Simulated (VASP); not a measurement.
# Cd (P6_3/mmc) in VASP: elastic constants with LDA

Aim: the elastic constants of Cd with LDA.

Everything below comes from runs of VASP 6.6.1. Logs are shortened: lines on timing, memory, paths and dates and some standing lists are left out, and cuts for length are marked.

## Step 1: The cell of the first run

Symmetry: P6_3/mmc, No. 194, hexagonal system. Conventional cell: a = 2.906 Å, b = 2.906 Å, c = 5.492 Å, α = 90.00°, β = 90.00°, γ = 120.00°. Within 3.8 Å of Cd (site symmetry -6m2) lie 12 Cd at 2.91 to 3.22 Å.

## Step 2: Elastic constants, LDA

The input, INCAR:

```
PREC = Accurate
ENCUT = 600
EDIFF = 1E-8
ISMEAR = -1
SIGMA = 0.15
LREAL = F
LASPH = T
NELM = 100
ALGO = Fast
ISIF = 3
LWAVE = F
LCHARG = F
GGA = CA
NBANDS = 19
IBRION = 6
NFREE = 2
POTIM = 0.015
NSW = 1
KPAR = 4
```

The input, KPOINTS:

```
regular mesh
0
Gamma
  21 21 10
```

The input, POSCAR:

```
Cd
1.0
    2.9059781891      0.0000000000      0.0000000000
   -1.4529890946      2.5166509346      0.0000000000
    0.0000000000      0.0000000000      5.4922984644
Cd
2
Direct
    0.3333333333      0.6666666667      0.2500000000
    0.6666666667      0.3333333333      0.7500000000
```

Potentials or basis: VASP PAW LDA potentials, release 64 (Cd).

On the command line:

```console
cat potpaw_LDA.64/Cd/POTCAR > POTCAR
mpirun -np 4 vasp_std > vasp.out
```

OUTCAR:

```text
PREC = Accurate
   ENCUT = 600
   EDIFF = 1E-8
   ISMEAR = -1
   LREAL = F
   LASPH = T
   NELM = 100
   ISIF = 3
   GGA = CA
   IBRION = 6
   NFREE = 2
   POTIM = 0.015
   NSW = 1

 ion  position               nearest neighbor table
   1  0.333  0.667  0.250-   2 3.22   2 3.22   2 3.22   2 3.22   2 3.22   2 3.22
   2  0.667  0.333  0.750-   1 3.22   1 3.22   1 3.22   1 3.22   1 3.22   1 3.22

  LATTYP: Found a hexagonal cell.
 ALAT       =     2.9059781891
 C/A-ratio  =     1.8899998923

  Lattice vectors:

 A1 = (   2.9059781891,   0.0000000000,   0.0000000000)
 A2 = (  -1.4529890946,   2.5166509346,   0.0000000000)
 A3 = (   0.0000000000,   0.0000000000,   5.4922984644)

Analysis of symmetry for initial positions (statically):
=====================================================================
 Subroutine PRICEL returns:
 Original cell was already a primitive cell.

 Routine SETGRP: Setting up the symmetry group for a
 hexagonal supercell.

 Subroutine GETGRP returns: Found 24 space group operations
 (whereof 12 operations were pure point group operations)
 out of a pool of 24 trial point group operations.

The static configuration has the point symmetry D_3d.
 The point group associated with its full space group is D_6h.

Analysis of symmetry for dynamics (positions and initial velocities):
=====================================================================
 Subroutine PRICEL returns:
 Original cell was already a primitive cell.

 Routine SETGRP: Setting up the symmetry group for a
 hexagonal supercell.

 Subroutine GETGRP returns: Found 24 space group operations
 (whereof 12 operations were pure point group operations)
 out of a pool of 24 trial point group operations.

The dynamic configuration has the point symmetry D_3d.
 The point group associated with its full space group is D_6h.

 Subroutine INISYM returns: Found 24 space group operations
 (whereof 12 operations are pure point group operations),
 and found     1 'primitive' translations

----------------------------------------------------------------------------------------

                                     Primitive cell

  volume of cell :      40.1670

  direct lattice vectors                    reciprocal lattice vectors
     2.905978189  0.000000000  0.000000000     0.344118206  0.198676739  0.000000000
    -1.452989095  2.516650935  0.000000000     0.000000000  0.397353477  0.000000000
     0.000000000  0.000000000  5.492298464     0.000000000  0.000000000  0.182073135

  length of vectors
     2.905978189  2.905978189  5.492298464     0.397353477  0.397353477  0.182073135

  position of ions in fractional coordinates (direct lattice)
     0.333333333  0.666666667  0.250000000
     0.666666667  0.333333333  0.750000000

  ion indices of the primitive-cell ions
   primitive index   ion index
                 1           1
                 2           2

----------------------------------------------------------------------------------------

 KPOINTS: regular mesh

Automatic generation of k-mesh.
 Grid dimensions read from file:
 generate k-points for:   21   21   10

 Generating k-lattice:

  Cartesian coordinates                     Fractional coordinates (reciprocal lattice)
[... 100 lines left out ...]
--------------------------------------- Ionic step        1  -------------------------------------------

 number of electron      23.9999998 magnetization

 Free energy of the ion-electron system (eV)
  ---------------------------------------------------
  ext. energy  EPLUGINS =         0.00000000
  ---------------------------------------------------
  free energy    TOTEN  =        -3.05707918 eV

  energy without entropy =       -3.02263298  energy(sigma->0) =       -3.03985608

------------------------ aborting loop because EDIFF is reached ----------------------------------------

  FORCE on cell =-STRESS in cart. coord.  units (eV):
  Direction    XX          YY          ZZ          XY          YZ          ZX
  --------------------------------------------------------------------------------------
  -------------------------------------------------------------------------------------
  Total        0.1820197      0.1820197      0.0710604     -0.0000000      0.0000000      0.0000000
  in kB        7.2603831      7.2603831      2.8344517     -0.0000000      0.0000000      0.0000000
  external PRESSURE =       5.7850727 kB  Pullay stress =       0.0000000 kB
[... 89 lines left out ...]
  FREE ENERGIE OF THE ION-ELECTRON SYSTEM (eV)
  ---------------------------------------------------
  free  energy   TOTEN  =        -3.0496941137 eV

  energy  without entropy=       -3.0166351301  energy(sigma->0) =       -3.03316462

[... ionic steps 4 to 14 ...]

--------------------------------------- Ionic step       15  -------------------------------------------

 number of electron      23.9999998 magnetization

------------------------ aborting loop because EDIFF is reached ----------------------------------------
[... 67 lines left out ...]
--------------------------------------- Ionic step       17  -------------------------------------------

 number of electron      24.0000002 magnetization

 Free energy of the ion-electron system (eV)
  ---------------------------------------------------
  ext. energy  EPLUGINS =         0.00000000
  ---------------------------------------------------
  free energy    TOTEN  =        -3.05683165 eV

  energy without entropy =       -3.02238790  energy(sigma->0) =       -3.03960978

 E-fermi :   3.3108     XC(G=0): -11.7567

 val. band max:        3.3075015243   @ k =   0.2857   0.0476   0.0000
 cond. band min:       3.3148398708   @ k =   0.2857   0.1905   0.1000
 fundamental gap:      0.0073383465
 Fermi energy:         3.3108446269

 k-point     1 :       0.0000    0.0000    0.0000
  band No.  band energies     occupation
      1      -6.9183      2.00000
      2      -6.6349      2.00000
      3      -6.1342      2.00000
      4      -6.1342      2.00000
      5      -6.0865      2.00000
      6      -6.0736      2.00000
[... 505 lines left out ...]
      6      -5.8475      2.00000
[... 11 lines left out ...]
     18      16.6676      0.00000
     19      17.3106      0.00000

 [... further k-points ...]
[... 5 lines left out ...]
  --------------------------------------------------------------------------------------
  -------------------------------------------------------------------------------------
  Total        0.1834409      0.1834409      0.0730533     -0.0000000      0.0000000      0.0000000
  in kB        7.3170709      7.3170709      2.9139425     -0.0000000      0.0000000      0.0000000
  external PRESSURE =       5.8493614 kB  Pullay stress =       0.0000000 kB
[... 17 lines left out ...]
  FREE ENERGIE OF THE ION-ELECTRON SYSTEM (eV)
  ---------------------------------------------------
  free  energy   TOTEN  =        -3.0568316495 eV

  energy  without entropy=       -3.0223879024  energy(sigma->0) =       -3.03960978

 INTERNAL STRAIN TENSORS FROM STRAINED CELLS
 ============================================

 INTERNAL STRAIN TENSOR FOR ION    1 for displacements in x,y,z  (eV/Angst):
          X           Y           Z          XY          YZ          ZX
  --------------------------------------------------------------------------------
  x    -0.00000     0.00000    -0.00000     0.42752     0.00000    -0.00000
  y     0.41470    -0.42889     0.00000     0.00007    -0.00058     0.00075
  z     0.00000     0.00000     0.00000     0.00000     0.00317     0.00000

 INTERNAL STRAIN TENSORS FROM DISPLACED ATOMS
 ============================================

 INTERNAL STRAIN TENSOR FOR ION    1 for displacements in x,y,z  (eV/Angst):
          X           Y           Z          XY          YZ          ZX
  --------------------------------------------------------------------------------
  x    -0.00000     0.00000     0.00000     0.42723     0.00000     0.00000
  y     0.42723    -0.42723     0.00000     0.00000     0.00000     0.00000
  z    -0.00000     0.00000     0.00000     0.00000     0.00000     0.00000

 INTERNAL STRAIN TENSOR FOR ION    2 for displacements in x,y,z  (eV/Angst):
          X           Y           Z          XY          YZ          ZX
  --------------------------------------------------------------------------------
  x     0.00000    -0.00000    -0.00000    -0.42723     0.00000     0.00000
  y    -0.42723     0.42723     0.00000    -0.00000     0.00000     0.00000
  z     0.00000    -0.00000    -0.00000    -0.00000     0.00000    -0.00000

 Eigenvectors and eigenvalues of the dynamical matrix
 ----------------------------------------------------

   1 f  =    3.117415 THz    19.587295 2PiTHz  103.985766 cm-1    12.892586 meV
             X         Y         Z           dx          dy          dz
     -0.000000  1.677767  1.373075     0.000000    0.000000    0.707107
      1.452989  0.838884  4.119224    -0.000000    0.000000   -0.707107
[... 21 lines left out ...]
   6 f  =    0.000000 THz     0.000000 2PiTHz    0.000000 cm-1     0.000000 meV
             X         Y         Z           dx          dy          dz
     -0.000000  1.677767  1.373075     0.000000    0.000000    0.707107
      1.452989  0.838884  4.119224    -0.000000    0.000000    0.707107

--------------------------------------------------------------------------------------------------------

 ELASTIC MODULI CONTR FROM IONIC RELAXATION (kBar)
 Direction    XX          YY          ZZ          XY          YZ          ZX
 --------------------------------------------------------------------------------
 XX         -20.6471     20.6471      0.0000      0.0000      0.0000      0.0000
 YY          20.6471    -20.6471      0.0000      0.0000      0.0000     -0.0000
 ZZ           0.0000      0.0000     -0.0000     -0.0000      0.0000     -0.0000
 XY           0.0000      0.0000     -0.0000    -20.6471      0.0000     -0.0000
 YZ           0.0000      0.0000      0.0000      0.0000      0.0000      0.0000
 ZX           0.0000     -0.0000     -0.0000     -0.0000      0.0000     -0.0000
 --------------------------------------------------------------------------------

 TOTAL ELASTIC MODULI (kBar)
 Direction    XX          YY          ZZ          XY          YZ          ZX
 --------------------------------------------------------------------------------
 XX        1476.8414    611.7988    480.3969     -0.0000      0.0000     -0.0000
 YY         611.7988   1476.8414    480.3969     -0.0000      0.0000     -0.0000
 ZZ         480.3969    480.3969    676.7269     -0.0000     -0.0000     -0.0000
 XY          -0.0000     -0.0000     -0.0000    432.5213     -0.0000     -0.0000
 YZ           0.0000     -0.0000     -0.0000      0.0000    161.7517     -0.0000
 ZX           0.0000     -0.0000     -0.0000     -0.0000     -0.0000    161.7518
 --------------------------------------------------------------------------------
```

Wall time 27 min (4 MPI ranks of Intel Xeon 6975P-C (Granite Rapids), shared host); peak memory 1.6 GiB.

What came out:

```
Voigt bulk modulus            : 76 GPa
Highest phonon frequency at Γ : 104 cm⁻¹
```

Phonon frequencies in cm⁻¹ (negative: imaginary):
| q point | frequencies |
| --- | --- |
| (0.000, 0.000, 0.000) | 0 0 0 41 41 104 |

Elastic tensor in Voigt notation (GPa, in the Cartesian axes of the cell as first typed):
```
148  62  49   0   0   0
 62 148  49   0   0   0
 49  49  68   0   0   0
  0   0   0  16   0   0
  0   0   0   0  16   0
  0   0   0   0   0  43
```

Clamped-ion elastic tensor (GPa):
```
150  60  49   0   0   0
 60 150  49   0   0   0
 49  49  68   0   0   0
  0   0   0  16   0   0
  0   0   0   0  16   0
  0   0   0   0   0  45
```

On the elastic constants: the cell is under a pressure of 0.58 GPa, the mean of the first three numbers on OUTCAR's first "in kB" line. By convention, VASP's IBRION = 6 tables give the curvature of the energy in logarithmic strain, while the moduli and stability follow from the slopes of stress against strain. In a stressed cell the two differ by the pressure in the nine constants of the upper-left block (C11, C12, …, C33). So 0.58 GPa was added to those nine, and the others, such as C44, are unchanged. The table in the OUTCAR excerpt is as VASP printed it.
